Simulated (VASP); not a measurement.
# CaCu5 (P6/mmm) in VASP: single point with r2SCAN

Aim: the single point of CaCu5 with r2SCAN.

Program: VASP 6.6.1. These are calculated values, not measurements. Logs are shortened: lines on timing, memory, paths and dates and some standing lists are left out, and cuts for length are marked.

**1. The cell of the first run**

Symmetry: P6/mmm, No. 191, hexagonal system. Conventional cell: a = 5.062 Å, b = 5.062 Å, c = 3.988 Å, α = 90.00°, β = 90.00°, γ = 120.00°. Within 3.8 Å of Ca (site symmetry 6/mmm) lie 18 Cu at 2.92 to 3.22 Å. Within 3.3 Å of Cu (site symmetry -6m2) lie 9 Cu at 2.47 to 2.92 Å and 3 Ca at 2.92 Å. Cu (site symmetry mmm) has 8 Cu at 2.47 to 2.53 Å and 4 Ca at 3.22 Å within 3.3 Å.

**2. Single point, r2SCAN**

Contents of POSCAR:

```
CaCu5
1.0
    5.0616139483      0.0000000000      0.0000000000
   -2.5308069742      4.3834862634      0.0000000000
    0.0000000000      0.0000000000      3.9875523844
Ca Cu
1 5
Direct
    0.0000000000      0.0000000000      0.0000000000
    0.3333333333      0.6666666667      0.0000000000
    0.6666666667      0.3333333333      0.0000000000
    0.5000000000      0.0000000000      0.5000000000
    0.5000000000      0.5000000000      0.5000000000
    0.0000000000      0.5000000000      0.5000000000
```

Contents of INCAR.step1:

```
SYSTEM = CaCu5
PREC = Accurate
ENCUT = 520
ISMEAR = 0
SIGMA = 0.1
LREAL = .FALSE.
LASPH = .TRUE.
NELM = 100
NBANDS = 42
GGA = PE
ALGO = Normal
EDIFF = 1E-4
LWAVE = .TRUE.
LCHARG = .FALSE.
```

Contents of INCAR.step2:

```
SYSTEM = CaCu5
PREC = Accurate
ENCUT = 520
EDIFF = 1E-6
ISMEAR = 0
SIGMA = 0.1
LREAL = .FALSE.
LASPH = .TRUE.
NELM = 100
ALGO = Normal
ISIF = 2
LWAVE = .FALSE.
LCHARG = .TRUE.
METAGGA = R2SCAN
LMIXTAU = .TRUE.
LELF = .TRUE.
LVHAR = .TRUE.
NBANDS = 42
ISTART = 1
```

Contents of KPOINTS:

```
Automatic mesh
0
G
  9 9 10
  0 0 0
```

Potentials or basis: VASP PAW PBE potentials, release 64 (Ca_sv, Cu).

On the command line:

```console
$ cat potpaw_PBE.64/Ca_sv/POTCAR potpaw_PBE.64/Cu/POTCAR > POTCAR
$ cp INCAR.step1 INCAR
$ mpirun -np 1 vasp_std > vasp.out
$ cp INCAR.step2 INCAR
$ mpirun -np 1 vasp_std > vasp.out
```

OUTCAR:

```text
SYSTEM = CaCu5
   PREC = Accurate
   ENCUT = 520
   EDIFF = 1E-6
   ISMEAR = 0
   LREAL = .FALSE.
   LASPH = .TRUE.
   NELM = 100
   ISIF = 2
   METAGGA = R2SCAN
   ISTART = 1

 ion  position               nearest neighbor table
   1  0.000  0.000  0.000-   2 2.92   3 2.92   3 2.92   2 2.92   3 2.92   2 2.92
   2  0.333  0.667  0.000-   6 2.47   6 2.47   4 2.47   4 2.47   5 2.47   5 2.47   1 2.92   1 2.92
                             1 2.92
   3  0.667  0.333  0.000-   6 2.47   6 2.47   4 2.47   4 2.47   5 2.47   5 2.47   1 2.92   1 2.92
                             1 2.92
   4  0.500  0.000  0.500-   2 2.47   3 2.47   2 2.47   3 2.47   6 2.53   6 2.53   5 2.53   5 2.53

   5  0.500  0.500  0.500-   2 2.47   3 2.47   2 2.47   3 2.47   6 2.53   6 2.53   4 2.53   4 2.53

   6  0.000  0.500  0.500-   2 2.47   3 2.47   2 2.47   3 2.47   4 2.53   4 2.53   5 2.53   5 2.53

  LATTYP: Found a hexagonal cell.
 ALAT       =     5.0616139483
 C/A-ratio  =     0.7878025517

  Lattice vectors:

 A1 = (   5.0616139483,   0.0000000000,   0.0000000000)
 A2 = (  -2.5308069742,   4.3834862634,   0.0000000000)
 A3 = (   0.0000000000,   0.0000000000,   3.9875523844)

Analysis of symmetry for initial positions (statically):
=====================================================================
 Subroutine PRICEL returns:
 Original cell was already a primitive cell.

 Routine SETGRP: Setting up the symmetry group for a
 hexagonal supercell.

 Subroutine GETGRP returns: Found 24 space group operations
 (whereof 24 operations were pure point group operations)
 out of a pool of 24 trial point group operations.

The static configuration has the point symmetry D_6h.

Analysis of symmetry for dynamics (positions and initial velocities):
=====================================================================
 Subroutine PRICEL returns:
 Original cell was already a primitive cell.

 Routine SETGRP: Setting up the symmetry group for a
 hexagonal supercell.

 Subroutine GETGRP returns: Found 24 space group operations
 (whereof 24 operations were pure point group operations)
 out of a pool of 24 trial point group operations.

The dynamic configuration has the point symmetry D_6h.

 Subroutine INISYM returns: Found 24 space group operations
 (whereof 24 operations are pure point group operations),
 and found     1 'primitive' translations

[... 105 lines left out ...]
   NSW    =      0    number of steps for IOM
   IBRION =     -1    ionic relax: 0-MD 1-quasi-New 2-CG
   NFREE  =      0    steps in history (QN), initial steepest desc. (CG)
   ISIF   =      2    stress and relaxation
   ISYM   =      2    0-nonsym 1-usesym 2-fastsym
   POTIM  = 0.5000    time-step for ionic-motion
   TEBEG  =    0.0;   TEEND  =   0.0 temperature during run
   PSTRESS=    0.0 pullay stress
   NELECT =      65.0000    total number of electrons
   NUPDOWN=      -1.0000    fix difference up-down
   EMIN   =  10.00;   EMAX   =-10.00  energy-range for DOS
   EFERMI =   0.00;   METHOD = LEGACY
   ISMEAR =     0;   SIGMA  =   0.10  broadening in eV -4-tet -1-fermi 0-gaus
   EFERMI_NEDOS =   21; number of points for ismear=-14 and -15
   IALGO  =     38    algorithm
   IMIX   =      4    mixing-type and parameters
     AMIX     =   0.40;   BMIX     =  1.00
     AMIX_MAG =   1.60;   BMIX_MAG =  1.00
  volume/ion in A,a.u.               =      14.75        99.51
  Fermi-wavevector in a.u.,A,eV,Ry     =   1.477206  2.791514 29.689765  2.182136
  Thomas-Fermi vector in A             =   2.591638
   LORBIT       =      0    0 simple, 1 ext, 2 COOP (PROOUT), +10 PAW based schemes
   METAGGA = R2SCAN    functional components
   LHFCALC =     F    Hartree Fock is set to
   AEXX    =    0.0000 exact exchange contribution
   IVDW    =     0    specifies the selected vdW correction
   LEPSILON=     F    determine dielectric tensor
   LRPA    =     F    only Hartree local field effects (RPA)
 non-spin polarized calculation
 Gauss-broadening in eV      SIGMA  =   0.10
  energy-cutoff  :      520.00
  volume of cell :       88.47
 maximum number of plane-waves:      2427
 NGX is ok and might be reduce to    40
   NGX = 19   NGY = 19   NGZ = 15

 number of electron      65.0000082 magnetization

 Free energy of the ion-electron system (eV)
  ---------------------------------------------------
  ext. energy  EPLUGINS =         0.00000000
  ---------------------------------------------------
  free energy    TOTEN  =       -61.84914446 eV

  energy without entropy =      -61.83752381  energy(sigma->0) =      -61.84333413

 E-fermi :   6.1192     XC(G=0): -12.3062

 val. band max:        6.1017333252   @ k =   0.4444   0.1111   0.4000
 cond. band min:       6.1193074908   @ k =   0.2222  -0.0000   0.0000
 fundamental gap:      0.0175741655
 Fermi energy:         6.1191514090

 k-point     1 :       0.0000    0.0000    0.0000
  band No.  band energies     occupation
      1     -36.5045      2.00000
      2     -16.6743      2.00000
      3     -16.6742      2.00000
      4     -16.6654      2.00000
      5      -2.5930      2.00000
      6       1.0091      2.00000
[... 1069 lines left out ...]
     41      13.1191      0.00000
     42      13.2262      0.00000

 [... further k-points ...]

------------------------ aborting loop because EDIFF is reached ----------------------------------------

  FORCE on cell =-STRESS in cart. coord.  units (eV):
  Direction    XX          YY          ZZ          XY          YZ          ZX
  --------------------------------------------------------------------------------------
  -------------------------------------------------------------------------------------
  Total        0.2623926      0.2623926      0.2641872     -0.0000000     -0.0000000      0.0000000
  in kB        4.7516786      4.7516786      4.7841769     -0.0000000     -0.0000000      0.0000000
  external PRESSURE =       4.7625114 kB  Pullay stress =       0.0000000 kB

 VOLUME and BASIS-vectors are now :
 -----------------------------------------------------------------------------
  energy-cutoff  :      520.00
  volume of cell :       88.47
      direct lattice vectors                 reciprocal lattice vectors
     5.061613948  0.000000000  0.000000000     0.197565443  0.114064461  0.000000000
    -2.530806974  4.383486263  0.000000000     0.000000000  0.228128923  0.000000000
     0.000000000  0.000000000  3.987552384     0.000000000  0.000000000  0.250780405

 POSITION                                       TOTAL-FORCE (eV/Angst)
 -----------------------------------------------------------------------------------
      0.00000      0.00000      0.00000        -0.000000     -0.000000      0.000000
     -0.00000      2.92232      0.00000        -0.000000      0.000000     -0.000000
      2.53081      1.46116      0.00000         0.000000      0.000000      0.000000
      2.53081      0.00000      1.99378        -0.000000     -0.000000      0.000000
      1.26540      2.19174      1.99378        -0.000000     -0.000000      0.000000
     -1.26540      2.19174      1.99378        -0.000000     -0.000000      0.000000
 -----------------------------------------------------------------------------------
    total drift:                               -0.000000     -0.000000     -0.000000

  FREE ENERGIE OF THE ION-ELECTRON SYSTEM (eV)
  ---------------------------------------------------
  free  energy   TOTEN  =       -61.8491444626 eV

  energy  without entropy=      -61.8375238060  energy(sigma->0) =      -61.84333413
```

OSZICAR.step1:

```text
N       E                     dE             d eps       ncg     rms          rms(c)
DAV:   1     0.605094933840E+03    0.60509E+03   -0.28323E+04  6056   0.243E+03
DAV:   2     0.359159365144E+02   -0.56918E+03   -0.55086E+03  6048   0.467E+02
DAV:   3    -0.244157435996E+02   -0.60332E+02   -0.54313E+02  6540   0.195E+02
DAV:   4    -0.277446016232E+02   -0.33289E+01   -0.32562E+01 10588   0.493E+01
DAV:   5    -0.278402109706E+02   -0.95609E-01   -0.95293E-01  9454   0.684E+00    0.233E+01
DAV:   6    -0.287646176893E+02   -0.92441E+00   -0.10221E+02  7368   0.177E+02    0.175E+01
DAV:   7    -0.214339389847E+02    0.73307E+01   -0.28967E+01  7808   0.928E+01    0.390E+00
DAV:   8    -0.213751935088E+02    0.58745E-01   -0.28690E+00  8246   0.279E+01    0.191E+00
DAV:   9    -0.213178340929E+02    0.57359E-01   -0.48403E-01  7958   0.160E+01    0.133E+00
DAV:  10    -0.212938409746E+02    0.23993E-01   -0.20083E-01 10428   0.731E+00    0.451E-01
DAV:  11    -0.212915043909E+02    0.23366E-02   -0.24450E-02  8070   0.223E+00    0.139E-01
DAV:  12    -0.212913849724E+02    0.11942E-03   -0.24043E-03  9728   0.627E-01    0.714E-02
DAV:  13    -0.212912515548E+02    0.13342E-03   -0.38521E-04  6824   0.311E-01    0.750E-03
DAV:  14    -0.212912553954E+02   -0.38406E-05   -0.74371E-05  3802   0.861E-02
   1 F= -.21291255E+02 E0= -.21285265E+02  d E =-.119815E-01
```

Run time: 14 min. Hardware: 1 thread of Intel Xeon Platinum 8259CL at 2.50GHz (Skylake/Cascade Lake), shared host; peak memory 0.36 GiB.

What came out:

* Free energy: -61.8491 eV
* Pressure: 0.5 GPa
* Band gap on the k mesh: zero (an odd number of electrons rules out a gap without spin polarisation)

Caveat: the PAW data sets were made with another functional, which shifts forces and pressure a little.
